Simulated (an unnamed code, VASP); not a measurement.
# Cross-check of Li4Ge2B between VASP and the unnamed code, part 2 of 2

Aim: how closely do two programs agree when they are given the same cell, functional and k mesh? The cell is taken from a series of runs on this material, whose earlier steps may have relaxed, scaled, displaced or heated it; both programs get it as it stands.

VASP 6.6.1 and the unnamed code.

So far: Starting point; VASP: single point, PBE.

## (3) the unnamed code: single point, PBE

Level of this step: the unnamed code beside VASP: Kohn-Sham DFT, plane waves, PBE (unnamed code).

The unnamed code runs on its default PAW (the set named soft_2) files.

The same cell, functional, mesh and smearing now go to the unnamed code, which takes its cutoff from its data sets.

The input, input.yaml:

```yaml
crystal:
  lattice:
    - [4.46030298, 0.0, 0.0]
    - [-2.23015149, 3.86273569, 0.0]
    - [0.0, 0.0, 26.28280406]
  atoms:
    - { symbol: Ge, position: [0.33333333, 0.66666667, 0.28535768] }
    - { symbol: Ge, position: [0.33333333, 0.66666667, 0.38328936] }
    - { symbol: Ge, position: [0.0, 0.0, 0.51432604] }
    - { symbol: Ge, position: [0.0, 0.0, 0.6119391] }
    - { symbol: Li, position: [0.0, 0.0, 0.31301786] }
    - { symbol: Li, position: [0.66666667, 0.33333333, 0.33897034] }
    - { symbol: Li, position: [0.0, 0.0, 0.42426268] }
    - { symbol: Li, position: [0.66666667, 0.33333333, 0.45098188] }
    - { symbol: Li, position: [0.66666667, 0.33333333, 0.55127611] }
    - { symbol: Li, position: [0.33333333, 0.66666667, 0.57941407] }
    - { symbol: Li, position: [0.66666667, 0.33333333, 0.66182224] }
    - { symbol: Li, position: [0.33333333, 0.66666667, 0.70907797] }
    - { symbol: B, position: [0.33333333, 0.66666667, 0.48230143] }
    - { symbol: B, position: [0.0, 0.0, 0.68800226] }
hamiltonian:
  xc: pbe
  pseudopotentials: { kind: paw }
kpoints:
  mp_grid: { grid: [5, 5, 1] }
scf:
  occupations: { method: methfessel_paxton, width: 0.2 }
  n_extra_bands: 7
efield:
  axis: 3
  dipole_correction: true
  ramp_width: 0.04
output:
  forces: true
  eigenvalues: true
  write_density: true
  write_potential: true
  elf: true
  volumetric_format: npy
```

The run is started by

```bash
> dft run input.yaml --threads 4 --pin off --max-ram 9216MiB --backend cpu --events-out ev --progress --plain --runs-dir out
```

Numbers of over 12 decimals in the logs are rounded to 6 here.

What it wrote:

```text
scf.n_extra_bands = 7 over 43 filled bands (N_el = 86.0): the run solves 50 bands
Engine: dft, aarch64-unknown-linux-gnu
Pseudopotentials: kind: paw
Pseudopotential: Ge, paw, valence charge 14, recommended cutoff 420 eV (normal), Ge.paw
Pseudopotential: Li, paw, valence charge 3, recommended cutoff 420 eV (normal), Li.paw
Pseudopotential: B, paw, valence charge 3, recommended cutoff 420 eV (normal), B.paw
Functional definition: PBE
  parameter kappa = 0.804
  parameter beta = 0.066725
  exchange = pbe_x(kappa = kappa, mu = beta*pi^2/3)
  correlation = pbe_c(beta = beta)
Crystal: 14 atoms, lattice volume = 452.826 Å³
Basis set: ecut = 420 eV, 8925 PW (Γ), exchange–correlation on 60×60×360 points (8 copies of the dense FFT grid, shifted against one another)
Bands: 50, of which v1, the nominal top of the filled ones, is band 43 counted from 1 (42 counted from 0)
Symmetry: 6 space group operations
Space group: P3m1 (ITA 156), of the structure as read, at distance tolerance 7.7e-5 Å
k-points: 5 of 25 (time reversal used)
Non-local potential: Ge, projectors of the file, l = 0: 2, l = 1: 2, l = 2: 3, l = 3: 1
Non-local potential: Li, projectors of the file, l = 0: 3, l = 1: 2, l = 2: 1
Non-local potential: B, projectors of the file, l = 0: 2, l = 1: 2, l = 2: 1
PAW form: soft (Blöchl's): semilocal exchange-correlation on the pseudo side does not see the compensation charge
PAW one-centre angular grid: Ge, 590 points (default); XC on 64 Gauss nodes
PAW one-centre angular grid: Li, 110 points (default); XC on 64 Gauss nodes
PAW one-centre angular grid: B, 110 points (default); XC on 64 Gauss nodes
Initial density: superposition of atomic densities (neutral atoms: chi_scale 0, normalization atom), corrected by the library's trained network
Initial wavefunctions: pseudopotential atomic-orbital guess
Functional: x = pbe(κ = 0.804, μ = 0.219515), c = pbe(β = 0.066725)
SCF iter   1: F=—  HF=-19126.610833 eV  |F-HF|=—  |Δ(HF+E_count)|=         —  Δρ=2.67e-3  dr2=5.37e-1  ethr=1.77e-3  p=0.094 e·Å  D=3.74e-2 V/Å  ΔV_dip=-0.98 eV  dr2_dipole=6.27e-2  V_vac-E_F(+/−)=3.51/4.49 eV  ⟨swp⟩=8.8  Hψ=1008  notcnv=0
efield: sawtooth ramp at fractional position 0.9772 (placed from the atoms, in the widest stretch of the axis that holds none; the zero of the levels goes with the place), width 0.0400; the density the first Hamiltonian is built on has a dipole p = 0.094 e·Å; the dipole correction subtracts the counter field D = 3.74e-2 V/Å, which shifts the + side's vacuum level by -0.98 eV against the − side's; the planar-averaged density in the ramp window peaks in size at 7.0e-6 e/Å³
preconditioner: auto → LDOS  [metal: Δε(μ)=0.132 eV  Ē_g=5.622 eV  σ=0.200 eV  W_gap=0.47  n_scr=82 (ndim 8)  ℏωp=9.6 eV  f_vac=0.467  D(μ)=6.47/eV (n_scr^D=12)  β→1.0]
SCF iter   2: F=—  HF=-19126.587166 eV  |F-HF|=—  |Δ(HF+E_count)|=   2.37e-2  S|Δr|=    0.00e0  Δρ=1.58e-3  dr2=1.89e-2  ethr=6.24e-4  p=0.074 e·Å  D=2.97e-2 V/Å  ΔV_dip=-0.78 eV  dr2_dipole=1.45e-4  V_vac-E_F(+/−)=3.59/4.37 eV  ⟨swp⟩=1.6  Hψ=296  notcnv=0
SCF iter   3: F=—  HF=-19126.584946 eV  |F-HF|=—  |Δ(HF+E_count)|=   2.22e-3  S|Δr|=    0.00e0  Δρ=8.15e-4  dr2=8.18e-3  ethr=2.20e-5  p=0.074 e·Å  D=2.95e-2 V/Å  ΔV_dip=-0.78 eV  dr2_dipole=2.98e-5  V_vac-E_F(+/−)=3.59/4.36 eV  ⟨swp⟩=2.0  Hψ=426  notcnv=0
SCF iter   4: F=—  HF=-19126.582994 eV  |F-HF|=—  |Δ(HF+E_count)|=   1.95e-3  S|Δr|=    0.00e0  Δρ=1.73e-4  dr2=6.67e-4  ethr=9.51e-6  p=0.073 e·Å  D=2.90e-2 V/Å  ΔV_dip=-0.76 eV  dr2_dipole=3.37e-5  V_vac-E_F(+/−)=3.58/4.34 eV  ⟨swp⟩=2.0  Hψ=423  notcnv=0
SCF iter   5: F=—  HF=-19126.582999 eV  |F-HF|=—  |Δ(HF+E_count)|=   4.53e-6  S|Δr|=    0.00e0  Δρ=8.77e-5  dr2=1.07e-4  ethr=7.76e-7  p=0.072 e·Å  D=2.88e-2 V/Å  ΔV_dip=-0.76 eV  dr2_dipole=2.03e-5  V_vac-E_F(+/−)=3.58/4.34 eV  ⟨swp⟩=2.0  Hψ=375  notcnv=0
SCF iter   6: F=—  HF=-19126.582986 eV  |F-HF|=—  |Δ(HF+E_count)|=   1.24e-5  S|Δr|=    0.00e0  Δρ=3.21e-5  dr2=1.71e-5  ethr=1.24e-7  p=0.072 e·Å  D=2.88e-2 V/Å  ΔV_dip=-0.76 eV  dr2_dipole=7.06e-6  V_vac-E_F(+/−)=3.58/4.33 eV  ⟨swp⟩=2.0  Hψ=395  notcnv=0
SCF iter   7: F=—  HF=-19126.583040 eV  |F-HF|=—  |Δ(HF+E_count)|=   5.33e-5  S|Δr|=    0.00e0  Δρ=1.06e-5  dr2=9.99e-7  ethr=1.98e-8  p=0.072 e·Å  D=2.87e-2 V/Å  ΔV_dip=-0.76 eV  dr2_dipole=8.04e-8  V_vac-E_F(+/−)=3.58/4.33 eV  ⟨swp⟩=2.0  Hψ=398  notcnv=0
SCF iter   8: F=—  HF=-19126.583040 eV  |F-HF|=—  |Δ(HF+E_count)|=   4.78e-7  S|Δr|=    0.00e0  Δρ=4.25e-6  dr2=1.46e-7  ethr=1.16e-9  p=0.072 e·Å  D=2.87e-2 V/Å  ΔV_dip=-0.76 eV  dr2_dipole=1.09e-8  V_vac-E_F(+/−)=3.58/4.33 eV  ⟨swp⟩=2.8  Hψ=477  notcnv=0
SCF iter   9: F=-19126.583040 eV  HF=-19126.583040 eV  |F-HF|=7.55e-9  |Δ(HF+E_count)|=   1.11e-7  S|Δr|=    0.00e0  Δρ=1.83e-6  dr2=2.40e-8  ethr=1.16e-10  p=0.072 e·Å  D=2.87e-2 V/Å  ΔV_dip=-0.76 eV  dr2_dipole=7.62e-12  V_vac-E_F(+/−)=3.58/4.33 eV  ⟨swp⟩=16.8  Hψ=1919  notcnv=0
SCF 1 converged in 9 iterations: F = -19126.583040 eV  dr2 = 2.40e-8
  greatest PAW one-centre occupation: 1.000 electrons in one spin orbital (limit 2), on the Li atom at site 6 (counted from 0), in its partial waves of l = 0
WARN: The input density's exchange-correlation potential varies sharply where the density is thin. Do not read a vacuum level from v_tot or v_xc, or from such a field of the output density. On a cell that repeats whose density bears no net charge and no dipole along the vacuum's axis use v_es (v_loc + v_h of the components); under efield.dipole_correction with no amplitude use v_es + v_field, which holds any external [...]
SCF converged after 9 iterations
Stability not checked: this state was not tested for a lower state beside it, because cold or Methfessel-Paxton smearing, or corrected tetrahedra, fill the levels in a way that the test cannot read (fill_not_monotonic; see scf.lower_state_search)
Free energy (F): -19126.583040 eV
Harris-Foulkes:  -19126.583040 eV  (|F-HF|=7.55e-9)
Internal energy: -19126.562637 eV  (E = F + TS)
E sigma→0 (E₀):  -19126.577939 eV
Entropy (-TS):   -0.020403 eV (-1.457 meV/atom)
Fermi energy:    0.574396 eV
Dipole field:    D = 0.028749 V/Å  (p = 0.071943 e·Å, saw-weighted, corrected)
Work function:   Φ+ = 3.5774 eV   Φ− = 4.3330 eV
Levels:          The Fermi level and band energies are counted from a zero that moves with the ramp; work functions are not
--- Per-component energies (eV) ---
  E_band       = -1790.076393
  E_kinetic    = 691.810976
  E_local      = -61197.429437  (includes V_loc(G=0)·N_el)
  E_nonlocal   = 1428.430982
  E_hartree    = 29532.344489
  E_xc         = -443.349125
  E_vxc        = -433.149909  (∫ρ·V_xc dr)
  E_paw        = -8397.470430  (= ΣΔE_a)
  E_vpaw       = -1345.970511  (= ΣTr[D̂ρ^β])
  E_aug_tail   = 0.001311  (compensation charges beyond the density's cutoff)
  E_efield     = 0.001034  (sawtooth field / dipole correction)
  E_vefield    = 1.539390  (∫n·V_field dr)
  E_ewald      = 19259.097562
  E_smearing   = -0.020403  (= −TS)
  E_closure    = 0.000000  (closes the sum)
  Σ components = -19126.583040   (vs F -19126.583040, Δ=0.00e0)
--- Forces (eV/Å), atoms counted from 1 ---
  atom   1  Ge     0.00000000     0.00000000     0.77487638
  atom   2  Ge     0.00000000    -0.00000000     0.31663024
  atom   3  Ge     0.00000000    -0.00000000     0.05415233
  atom   4  Ge     0.00000000    -0.00000000     0.09604398
  atom   5  Li    -0.00000000     0.00000000     0.03282532
  atom   6  Li     0.00000000    -0.00000000     0.01363716
  atom   7  Li    -0.00000000     0.00000000    -0.77793717
  atom   8  Li     0.00000000    -0.00000000    -0.02265735
  atom   9  Li    -0.00000000     0.00000000     0.02503930
  atom  10  Li     0.00000000    -0.00000000     0.02604850
  atom  11  Li    -0.00000000     0.00000000    -0.00937222
  atom  12  Li     0.00000000    -0.00000000    -0.00744223
  atom  13  B      0.00000000     0.00000000    -0.36845894
  atom  14  B     -0.00000000    -0.00000000    -0.15340126
  max |Σ_I F_I| component: 1.60e-5 eV/Å
--- Band table (eV; the first three rows and the last of 5) ---
  k-point 0: bands = [... 39 lower, -0.1040, 0.4855, 0.4855, 0.7950, 1.3287, 1.3287, 1.9504, 2.6386, ... 3 higher]
  k-point 1: bands = [... 39 lower, -0.5156, 0.0043, 0.1221, 0.8310, 1.1423, 1.5592, 1.6157, 2.4170, ... 3 higher]
  k-point 2: bands = [... 39 lower, -1.0423, -0.5293, -0.4885, -0.0045, 0.5275, 1.2004, 1.4567, 2.0044, ... 3 higher]
  k-point 4: bands = [... 39 lower, -1.3740, -1.1411, -0.5115, 0.1375, 0.5233, 0.8007, 1.5637, 1.8803, ... 3 higher]
```

Elapsed: 4.3 s, on 4 threads of Arm Neoverse V2, shared host; peak memory 0.79 GiB.

The column dr2 measures how far the density is from self-consistency, as an energy; F and HF (Harris–Foulkes) agree once it is small.

## (4) Comparison

Known differences besides the potentials themselves: the cutoff is 420 eV in the unnamed code and 700 eV in VASP; VASP leaves aspherical gradient terms in its spheres out (LASPH is not set), the unnamed code keeps them. Total energies have different zeros and are not compared.

The two programs side by side:

```
                                   quantity  unnamed  VASP  difference
 work function, lower of the two faces (eV)    3.58  3.58        0.00
work function, higher of the two faces (eV)    4.33  4.34        0.00
```

Forces on 7 of the 14 atoms, those with the largest forces and the largest differences (eV/Å; atoms numbered as in POSCAR):

```
atom       unnamed x, y, z          VASP x, y, z
 Ge1   0.000, 0.000, 0.775   0.000, 0.000, 0.765
 Ge2   0.000, 0.000, 0.317   0.000, 0.000, 0.325
 Ge3   0.000, 0.000, 0.054   0.000, 0.000, 0.052
 Ge4   0.000, 0.000, 0.096   0.000, 0.000, 0.106
 Li7  0.000, 0.000, -0.778  0.000, 0.000, -0.783
 B13  0.000, 0.000, -0.368  0.000, 0.000, -0.369
 B14  0.000, 0.000, -0.153  0.000, 0.000, -0.155
```

The forces differ by 2.7 meV/Å r.m.s., which is 1.4 % of the r.m.s. force of 0.19 eV/Å (both taken over all components).

## (5) Other set-ups

Further runs change the set-up of one program: the unnamed code's method, potentials or start, or VASP's data sets, cutoff or form of LDA. The table gives the unnamed code less VASP for each quantity, since a change that brings one quantity closer may part another.

```
                                                                run  r.m.s. force difference (meV/Å)  work function, lower of the two faces (eV)  work function, higher of the two faces (eV)
                                                           as above                              2.7                                     -0.0017                                      -0.0031
VASP with the data sets Ge_h, Li_sv and B_h and a cutoff of 1120 eV                              4.0                                     -0.0018                                      -0.0022
```

## (6) Outcome

- r.m.s. force difference (single point, PBE): 2.7 meV/Å

What this shows: The r.m.s. force difference is 2.7 meV/Å (single point, PBE), within the 12 meV/Å picked in this series as the mark of a large difference. Single point, PBE, VASP with the data sets Ge_h, Li_sv and B_h and a cutoff of 1120 eV: r.m.s. force difference goes from 2.7 to 4.0 meV/Å; the difference in work function, higher of the two faces goes from -0.0031 to -0.0022 eV. Such differences can come from data sets, numerical settings and the points named under the comparisons, not from the functional's error against experiment.

[Lines on the potential files, build, host, timing and source positions are cut from VASP's logs without a mark.]

[Logs are printed without paths, hosts, clocks, repeated set-up lines and the standing remarks that a program may print on its own settings, such as how far it seeks lower states.]

[Hosts, paths, dates, database ids (printed as entryN), source tags and the programs' standing remarks are cut or masked in the printed files.]
